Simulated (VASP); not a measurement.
# InBi under strain, part 2 of 5

How does the pressure of InBi answer to a change of volume? The bands are shown for each cell. All runs use PBEsol. The start is a cell from a database of measured crystal structures.

VASP 6.6.1; PBEsol; plane waves and PAW (In_d, Bi_d).

Still holding for the runs below: The k-mesh is coarse for a metal.

So far, pressure (GPa): step 2 (reference run) -1.20.

## (3) Bands, cell as listed

Levels along the symmetry lines show where the bands peak and cross; KPOINTS_OPT computes them in the converged potential.

File INCAR:

```
SYSTEM = InBi
PREC = Accurate
ENCUT = 400
EDIFF = 1E-06
NELM = 100
ISMEAR = -1
SIGMA = 0.05
LREAL = .FALSE.
ALGO = Normal
GGA = PS
NBANDS = 42
LORBIT = 11
LWAVE = .FALSE.
LCHARG = .FALSE.
KPAR = 4
```

File POSCAR:

```
InBi
1.0
    5.0050000000      0.0000000000      0.0000000000
    0.0000000000      5.0050000000      0.0000000000
    0.0000000000      0.0000000000      4.7710000000
In Bi
2 2
Direct
    0.0000000000      0.0000000000      0.0000000000
    0.5000000000      0.5000000000      0.0000000000
    0.0000000000      0.5000000000      0.3930000000
    0.5000000000      0.0000000000      0.6070000000
```

File KPOINTS:

```
Automatic mesh
0
Gamma
6 6 6
0 0 0
```

File KPOINTS_OPT:

```
Line mode
16
Line-mode
Reciprocal
  0.00000000   0.00000000   0.00000000 GAMMA
  0.00000000   0.50000000   0.00000000 X

  0.00000000   0.50000000   0.00000000 X
  0.50000000   0.50000000   0.00000000 M

  0.50000000   0.50000000   0.00000000 M
  0.00000000   0.00000000   0.00000000 GAMMA

  0.00000000   0.00000000   0.00000000 GAMMA
  0.00000000   0.00000000   0.50000000 Z

  0.00000000   0.00000000   0.50000000 Z
  0.00000000   0.50000000   0.50000000 R

  0.00000000   0.50000000   0.50000000 R
  0.50000000   0.50000000   0.50000000 A

  0.50000000   0.50000000   0.50000000 A
  0.00000000   0.00000000   0.50000000 Z

  0.00000000   0.50000000   0.00000000 X
  0.00000000   0.50000000   0.50000000 R

  0.50000000   0.50000000   0.00000000 M
  0.50000000   0.50000000   0.50000000 A
```

PAW data sets: In_d and Bi_d (PBE family, release 64).

Command:

```sh
mpirun -np 4 vasp_std
```

Output:

```text
[banner, memory and clock lines left out]
running    4 mpi-ranks, on    1 nodes
 distrk:  each k-point on    1 cores,    4 groups
 distr:  one band on    1 cores,    1 groups

 POSCAR found type information on POSCAR InBi
 POSCAR found :  2 types and       4 ions
 [... a notice as in an earlier step ...]

 LDA part: xc-table for (Slater+PW92), standard interpolation
 POSCAR, INCAR and KPOINTS ok, starting setup
 FFT: planning ... GRIDC
 FFT: planning ... GRID_SOFT
 FFT: planning ... GRID
 WAVECAR not read
 entering main loop
       N       E                     dE             d eps       ncg     rms          rms(c)
DAV:   1     0.582431634917E+03    0.58243E+03   -0.23416E+04  3368   0.147E+03
DAV:   2     0.561948470957E+02   -0.52624E+03   -0.51262E+03  3360   0.430E+02
DAV:   3    -0.113999302320E+02   -0.67595E+02   -0.66616E+02  3842   0.171E+02
DAV:   4    -0.145657316898E+02   -0.31658E+01   -0.31594E+01  3946   0.400E+01
DAV:   5    -0.147523131681E+02   -0.18658E+00   -0.18656E+00  5462   0.820E+00    0.321E+00
DAV:   6    -0.146687040639E+02    0.83609E-01   -0.15246E-01  4296   0.430E+00    0.167E+00
DAV:   7    -0.146511240963E+02    0.17580E-01   -0.60763E-02  4634   0.218E+00    0.372E-01
DAV:   8    -0.146504544658E+02    0.66963E-03   -0.78660E-03  4688   0.807E-01    0.123E-01
DAV:   9    -0.146504420488E+02    0.12417E-04   -0.46669E-04  5230   0.157E-01    0.350E-02
DAV:  10    -0.146504385585E+02    0.34903E-05   -0.34860E-05  4650   0.509E-02    0.110E-02
DAV:  11    -0.146504376195E+02    0.93894E-06   -0.25278E-06  3316   0.993E-03
   1 F= -.14650438E+02 E0= -.14646052E+02  d E =-.877183E-02
 Start KPOINTS_OPT (optional k-point list driver)
k-point batch [1-40\144]
       N       E                     dE             ncg
DAV:   1     0.697364783507E+04   -0.26976E+05     3384
DAV:   2    -0.141535434758E+05   -0.21127E+05     3368
DAV:   3    -0.168965662799E+05   -0.27430E+04     3826
DAV:   4    -0.170290559594E+05   -0.13249E+03     3914
DAV:   5    -0.170368293339E+05   -0.77734E+01     5346
DAV:   6    -0.170369400261E+05   -0.11069E+00     4930
DAV:   7    -0.170369434938E+05   -0.34677E-02     5188
DAV:   8    -0.170369436046E+05   -0.11082E-03     4990
DAV:   9    -0.170369436076E+05   -0.30037E-05     2604
DAV:  10    -0.170369436085E+05   -0.89625E-06     2196
[...]
k-point batch [121-144\144]
       N       E                     dE             ncg
DAV:   1     0.207449893735E+05   -0.28789E+05     2026
DAV:   2     0.813232718604E+04   -0.12613E+05     2016
DAV:   3     0.652741838471E+04   -0.16049E+04     2352
DAV:   4     0.645460961365E+04   -0.72809E+02     2440
DAV:   5     0.645026896828E+04   -0.43406E+01     3232
DAV:   6     0.645021161663E+04   -0.57352E-01     2906
DAV:   7     0.645020973660E+04   -0.18800E-02     3088
DAV:   8     0.645020967253E+04   -0.64069E-04     3062
DAV:   9     0.645020967076E+04   -0.17696E-05     1656
DAV:  10     0.645020967030E+04   -0.46632E-06     1394
```

It took 91 s on 4 MPI ranks of AMD EPYC 7R43, shared host; peak memory 1.2 GiB.

From OUTCAR (step 3):

```text
 Found     40 irreducible k-points:

   k-points           NKPTS =     40   k-points in BZ     NKDIM =     40   number of bands    NBANDS=     42

   NELECT =      56.0000    total number of electrons

 E-fermi :   6.8193

 k-point     1 :       0.0000    0.0000    0.0000
  band No.  band energies     occupation
    ...
     23       2.5280      2.00000
     24       3.4882      2.00000
     25       3.4882      2.00000
     26       4.0233      2.00000
     27       4.9344      2.00000
     28       7.6169      0.00000
     29       7.8430      0.00000
     30       7.8430      0.00000
     31      10.2680      0.00000
     32      10.2680      0.00000
    ...

 k-point     6 :       0.3333    0.1667    0.0000
  band No.  band energies     occupation
    ...
     24       2.1421      2.00000
     25       4.7076      2.00000
     26       5.2098      2.00000
     27       5.4860      2.00000
     28       6.8059      1.13330
     29       7.6184      0.00000
     30       8.7677      0.00000
     31       8.8886      0.00000
     32       9.7350      0.00000
     33      10.4883      0.00000
    ...

  Total       -1.1958696     -1.1958696     -0.2812264      0.0000000      0.0000000      0.0000000
  in kB      -16.0315980    -16.0315980     -3.7700677      0.0000000      0.0000000      0.0000000
  external PRESSURE =     -11.9444212 kB  Pullay stress =       0.0000000 kB

 POSITION                                       TOTAL-FORCE (eV/Angst)
 -----------------------------------------------------------------------------------
      0.00000      0.00000      0.00000         0.000000     -0.000000      0.000000
      2.50250      2.50250      0.00000         0.000000      0.000000      0.000000
      0.00000      2.50250      1.87500         0.000000      0.000000      0.056353
      2.50250      0.00000      2.89600        -0.000000      0.000000     -0.056353
 -----------------------------------------------------------------------------------
    total drift:                                0.000000      0.000000      0.000000

  FREE ENERGIE OF THE ION-ELECTRON SYSTEM (eV)
  ---------------------------------------------------
  free  energy   TOTEN  =       -14.6504376195 eV

  energy  without entropy=      -14.6416657882  energy(sigma->0) =      -14.64605170

[... 14 parts as in an earlier step ...]
```

Spin-orbit coupling is off here; with elements this heavy it splits and shifts levels by tenths of an eV or more.

Numbers from this step:

```yaml
bands: 42
pressure: -1.194 GPa
```

The electronic bands at the labelled points (eV, zero at the Fermi level; # counts the bands kept):

```
          point     #3     #4     #5     #6     #7     #8    #9   #10
              Γ  -3.33  -2.80  -1.89   0.80   1.02   1.02  3.45  3.45
0.53 of the way  -2.85  -1.82  -0.96  -0.14   0.05   1.80  2.29  2.88
              X  -1.70  -1.70  -1.60  -1.60   1.44   1.44  2.84  2.84
0.47 of the way  -1.42  -1.42  -0.89  -0.89   1.95   1.95  2.43  2.43
              M  -0.88  -0.88   0.36   0.36   0.89   0.89  0.90  0.90
0.47 of the way  -2.01  -1.66  -0.93   0.35   0.74   1.28  2.41  3.24
              Γ  -3.33  -2.80  -1.89   0.80   1.02   1.02  3.45  3.45
0.53 of the way  -2.79  -2.55  -0.46   0.23   0.23   0.57  1.90  3.00
              Z  -1.81  -1.81  -1.13  -1.13  -1.00   0.96  2.82  3.58
0.53 of the way  -1.92  -1.45  -1.21  -0.86   0.40   1.57  2.36  2.69
              R  -1.20  -1.20  -0.82  -0.82  -0.07  -0.07  1.91  1.91
0.53 of the way  -3.37  -3.37  -2.22  -2.22   2.39   2.39  4.40  4.40
              A  -4.04  -4.04  -3.61  -3.61   4.16   4.16  5.95  5.95
0.53 of the way  -3.39  -3.14  -0.94  -0.44   0.76   1.81  2.62  3.36
              Z  -1.81  -1.81  -1.13  -1.13  -1.00   0.96  2.82  3.58
      jump to X  -1.70  -1.70  -1.60  -1.60   1.44   1.44  2.84  2.84
0.47 of the way  -1.73  -1.73  -1.39  -1.39   1.44   1.44  3.24  3.24
              R  -1.20  -1.20  -0.82  -0.82  -0.07  -0.07  1.91  1.91
      jump to M  -0.88  -0.88   0.36   0.36   0.89   0.89  0.90  0.90
0.53 of the way  -2.78  -2.78  -2.38  -2.38   3.47   3.47  3.75  3.75
              A  -4.04  -4.04  -3.61  -3.61   4.16   4.16  5.95  5.95
```

Of the projections kept (In, Bi), the largest for each band there; the rest of the weight can lie on other orbitals:

```
point       #3       #4       #5       #6       #7       #8       #9      #10
    Γ  Bi 0.68  In 0.96  Bi 0.69  Bi 0.91  Bi 0.79  Bi 0.79  In 0.57  In 0.57
    X  Bi 0.71  Bi 0.71  Bi 0.74  Bi 0.74  In 0.71  In 0.71  Bi 0.62  Bi 0.62
    M  Bi 0.67  Bi 0.67  Bi 0.55  Bi 0.55  In 0.53  In 0.53  Bi 0.60  Bi 0.60
    Γ  Bi 0.68  In 0.96  Bi 0.69  Bi 0.91  Bi 0.79  Bi 0.79  In 0.57  In 0.57
    Z  Bi 0.92  Bi 0.92  In 0.60  In 0.60  Bi 0.88  In 0.80  In 0.59  Bi 0.82
    R  Bi 0.67  Bi 0.67  Bi 0.80  Bi 0.80  In 0.56  In 0.56  In 0.75  In 0.75
```

Force by atom:

```
atom  x (eV/Å)  y (eV/Å)  z (eV/Å)    size
 In1    0.0000    0.0000    0.0000  0.0000
 In2    0.0000    0.0000    0.0000  0.0000
 Bi3    0.0000    0.0000    0.0564  0.0564
 Bi4    0.0000    0.0000   -0.0564  0.0564
```

There is no gap at this level.

## (4) Bands, volume times 1.04

The cell is expanded evenly, with fractional positions held.

INCAR is that of step 3.

File POSCAR:

```
InBi
1.0
    5.0708628161      0.0000000000      0.0000000000
    0.0000000000      5.0708628161      0.0000000000
    0.0000000000      0.0000000000      4.8337835156
In Bi
2 2
Direct
    0.0000000000      0.0000000000      0.0000000000
    0.5000000000      0.5000000000      0.0000000000
    0.0000000000      0.5000000000      0.3930000000
    0.5000000000      0.0000000000      0.6070000000
```

KPOINTS is that of step 3.

KPOINTS_OPT is that of step 3.

Command:

```sh
mpirun -np 4 vasp_std
```

Output:

```text
[... set-up lines as in an earlier step ...]
 entering main loop
       N       E                     dE             d eps       ncg     rms          rms(c)
DAV:   1     0.578416005943E+03    0.57842E+03   -0.23411E+04  3376   0.145E+03
DAV:   2     0.554874271401E+02   -0.52293E+03   -0.50940E+03  3368   0.425E+02
DAV:   3    -0.113395514458E+02   -0.66827E+02   -0.65821E+02  3808   0.171E+02
DAV:   4    -0.145050907681E+02   -0.31655E+01   -0.31581E+01  4012   0.399E+01
DAV:   5    -0.146875686088E+02   -0.18248E+00   -0.18246E+00  5346   0.811E+00    0.297E+00
DAV:   6    -0.146095240471E+02    0.78045E-01   -0.15396E-01  4342   0.413E+00    0.154E+00
DAV:   7    -0.145936263257E+02    0.15898E-01   -0.57887E-02  4604   0.208E+00    0.368E-01
DAV:   8    -0.145930429863E+02    0.58334E-03   -0.71825E-03  4580   0.765E-01    0.111E-01
DAV:   9    -0.145930482072E+02   -0.52208E-05   -0.45849E-04  5214   0.154E-01    0.320E-02
DAV:  10    -0.145930460543E+02    0.21529E-05   -0.34656E-05  4730   0.491E-02    0.996E-03
DAV:  11    -0.145930452827E+02    0.77158E-06   -0.24338E-06  3244   0.954E-03
   1 F= -.14593045E+02 E0= -.14588673E+02  d E =-.874481E-02
 Start KPOINTS_OPT (optional k-point list driver)
k-point batch [1-40\144]
       N       E                     dE             ncg
DAV:   1     0.580227890594E+04   -0.28730E+05     3394
DAV:   2    -0.150792363979E+05   -0.20882E+05     3376
DAV:   3    -0.177976354532E+05   -0.27184E+04     3854
DAV:   4    -0.179289165500E+05   -0.13128E+03     3890
DAV:   5    -0.179367169268E+05   -0.78004E+01     5384
DAV:   6    -0.179368086778E+05   -0.91751E-01     4872
DAV:   7    -0.179368117499E+05   -0.30721E-02     5168
DAV:   8    -0.179368118537E+05   -0.10380E-03     4918
DAV:   9    -0.179368118566E+05   -0.29205E-05     2624
DAV:  10    -0.179368118575E+05   -0.84809E-06     2266
[...]
k-point batch [121-144\144]
       N       E                     dE             ncg
DAV:   1     0.198780921097E+05   -0.29772E+05     2024
DAV:   2     0.733089290592E+04   -0.12547E+05     2024
DAV:   3     0.573418754251E+04   -0.15967E+04     2370
DAV:   4     0.566216400769E+04   -0.72024E+02     2430
DAV:   5     0.565778023067E+04   -0.43838E+01     3232
DAV:   6     0.565772575611E+04   -0.54475E-01     2966
DAV:   7     0.565772377563E+04   -0.19805E-02     3112
DAV:   8     0.565772371424E+04   -0.61389E-04     3026
DAV:   9     0.565772371222E+04   -0.20145E-05     1648
DAV:  10     0.565772371175E+04   -0.47511E-06     1436
```

Elapsed: 91 s, on 4 MPI ranks; peak memory 1.2 GiB.

OUTCAR, selected parts (step 4):

```text
  LATTYP: Found a simple tetragonal cell.
 ALAT       =     5.0708628161
 C/A-ratio  =     0.9532467532

 Found     40 irreducible k-points:

   ENCUT  =  400.0 eV  29.40 Ry    5.42 a.u.   8.27  8.27  7.88*2*pi/ulx,y,z

   NELECT =      56.0000    total number of electrons

 E-fermi :   6.3768

 k-point     1 :       0.0000    0.0000    0.0000
  band No.  band energies     occupation
    ...
     23       2.0688      2.00000
     24       3.2078      2.00000
     25       3.2078      2.00000
     26       3.5625      2.00000
     27       4.5928      2.00000
     28       7.1139      0.00000
     29       7.3647      0.00000
     30       7.3647      0.00000
     31       9.7676      0.00000
     32       9.7676      0.00000
    ...

 k-point     2 :       0.1667    0.0000    0.0000
  band No.  band energies     occupation
    ...
     24       2.2484      2.00000
     25       3.3913      2.00000
     26       4.4928      2.00000
     27       5.2477      2.00000
     28       6.0363      1.99780
     29       6.8616      0.00012
     30       8.3066      0.00000
     31       8.7517      0.00000
     32       9.5771      0.00000
     33       9.9295      0.00000
    ...

  Total       -2.5119595     -2.5119595     -1.5108550      0.0000000      0.0000000      0.0000000
  in kB      -32.3796604    -32.3796604    -19.4752232      0.0000000      0.0000000      0.0000000
  external PRESSURE =     -28.0781813 kB  Pullay stress =       0.0000000 kB

  energy-cutoff  :      400.00
  volume of cell :      124.29
      direct lattice vectors                 reciprocal lattice vectors
     5.070862816  0.000000000  0.000000000     0.197205098  0.000000000  0.000000000
     0.000000000  5.070862816  0.000000000     0.000000000  0.197205098  0.000000000
     0.000000000  0.000000000  4.833783516     0.000000000  0.000000000  0.206877283

 POSITION                                       TOTAL-FORCE (eV/Angst)
 -----------------------------------------------------------------------------------
      0.00000      0.00000      0.00000         0.000000     -0.000000      0.000000
      2.53543      2.53543      0.00000        -0.000000      0.000000      0.000000
      0.00000      2.53543      1.89968         0.000000      0.000000     -0.052310
      2.53543      0.00000      2.93411        -0.000000      0.000000      0.052310
 -----------------------------------------------------------------------------------
    total drift:                                0.000000      0.000000      0.000000

  FREE ENERGIE OF THE ION-ELECTRON SYSTEM (eV)
  ---------------------------------------------------
  free  energy   TOTEN  =       -14.5930452827 eV

  energy  without entropy=      -14.5843004684  energy(sigma->0) =      -14.58867288

 total charge
# of ion       s       p       d       tot
------------------------------------------
    1        0.977   0.474   9.853  11.304
    2        0.977   0.474   9.853  11.304
    3        1.529   1.325   9.908  12.762
    4        1.529   1.325   9.908  12.762
--------------------------------------------------
tot          5.012   3.599  39.521  48.132

[... 5 parts as in an earlier step ...]

[... 6 further parts left out ...]
```

Numbers from this step:

```yaml
free_energy_toten: -14.59 eV
energy_at_zero_smearing: -14.59 eV
fermi_energy: 6.377 eV
pressure: -2.808 GPa
```

The electronic bands at the labelled points (eV, zero at the Fermi level; # counts the bands kept):

```
          point     #3     #4     #5     #6     #7     #8    #9   #10
              Γ  -3.17  -2.81  -1.78   0.74   0.99   0.99  3.39  3.39
0.53 of the way  -2.70  -1.74  -0.91  -0.12   0.00   1.82  2.25  2.82
              X  -1.61  -1.61  -1.52  -1.52   1.48   1.48  2.67  2.67
0.53 of the way  -1.30  -1.30  -0.68  -0.68   1.64   1.64  2.31  2.31
              M  -0.85  -0.85   0.37   0.37   0.80   0.80  0.89  0.89
0.53 of the way  -2.17  -1.49  -1.02  -0.04   0.80   1.37  2.30  3.08
              Γ  -3.17  -2.81  -1.78   0.74   0.99   0.99  3.39  3.39
0.53 of the way  -2.66  -2.59  -0.44   0.23   0.23   0.49  1.91  2.95
              Z  -1.72  -1.72  -1.05  -1.05  -0.95   1.03  2.65  3.46
0.53 of the way  -1.85  -1.38  -1.22  -0.79   0.36   1.48  2.33  2.63
              R  -1.18  -1.18  -0.78  -0.78  -0.10  -0.10  1.93  1.93
0.47 of the way  -3.02  -3.02  -1.85  -1.85   1.88   1.88  3.91  3.91
              A  -3.85  -3.85  -3.43  -3.43   3.94   3.94  5.74  5.74
0.53 of the way  -3.22  -2.99  -0.90  -0.42   0.71   1.72  2.56  3.32
              Z  -1.72  -1.72  -1.05  -1.05  -0.95   1.03  2.65  3.46
      jump to X  -1.61  -1.61  -1.52  -1.52   1.48   1.48  2.67  2.67
0.47 of the way  -1.67  -1.67  -1.31  -1.31   1.35   1.35  3.19  3.19
              R  -1.18  -1.18  -0.78  -0.78  -0.10  -0.10  1.93  1.93
      jump to M  -0.85  -0.85   0.37   0.37   0.80   0.80  0.89  0.89
0.47 of the way  -2.42  -2.42  -1.98  -1.98   3.05   3.05  3.18  3.18
              A  -3.85  -3.85  -3.43  -3.43   3.94   3.94  5.74  5.74
```

Of the projections kept (In, Bi), the largest for each band there; the rest of the weight can lie on other orbitals:

```
point       #3       #4       #5       #6       #7       #8       #9      #10
    Γ  Bi 0.69  In 0.97  Bi 0.69  Bi 0.92  Bi 0.80  Bi 0.80  In 0.57  In 0.57
    X  Bi 0.71  Bi 0.71  Bi 0.75  Bi 0.75  In 0.71  In 0.71  Bi 0.62  Bi 0.62
    M  Bi 0.68  Bi 0.68  Bi 0.57  Bi 0.57  In 0.53  In 0.53  Bi 0.61  Bi 0.61
    Γ  Bi 0.69  In 0.97  Bi 0.69  Bi 0.92  Bi 0.80  Bi 0.80  In 0.57  In 0.57
    Z  Bi 0.92  Bi 0.92  In 0.59  In 0.59  Bi 0.89  In 0.81  In 0.59  Bi 0.62
    R  Bi 0.66  Bi 0.66  Bi 0.81  Bi 0.81  In 0.55  In 0.55  In 0.75  In 0.75
```

Force by atom:

```
atom  x (eV/Å)  y (eV/Å)  z (eV/Å)    size
 In1    0.0000    0.0000    0.0000  0.0000
 In2    0.0000    0.0000    0.0000  0.0000
 Bi3    0.0000    0.0000   -0.0523  0.0523
 Bi4    0.0000    0.0000    0.0523  0.0523
```

 The pressure is -2.81 GPa.

For the pressure, step 3 gave -1.19 GPa; this run, with cell volume +4.0 %, gives -2.81 GPa.

[end of part 2 of 5]

[Lines on the potential files, build, host, timing and source positions are cut from VASP's logs without a mark.]

[Logs are printed without paths, hosts, clocks, repeated set-up lines and the standing remarks that a program may print on its own settings, such as how far it seeks lower states.]

[Hosts, paths, dates, database ids (printed as entryN), source tags and the programs' standing remarks are cut or masked in the printed files.]

[A measured line is paired with the nearest computed mode of its activity, which favours agreement.]

[In band tables of VASP the shares of atoms and orbitals are scaled to a sum of 1 inside the atoms' spheres.]
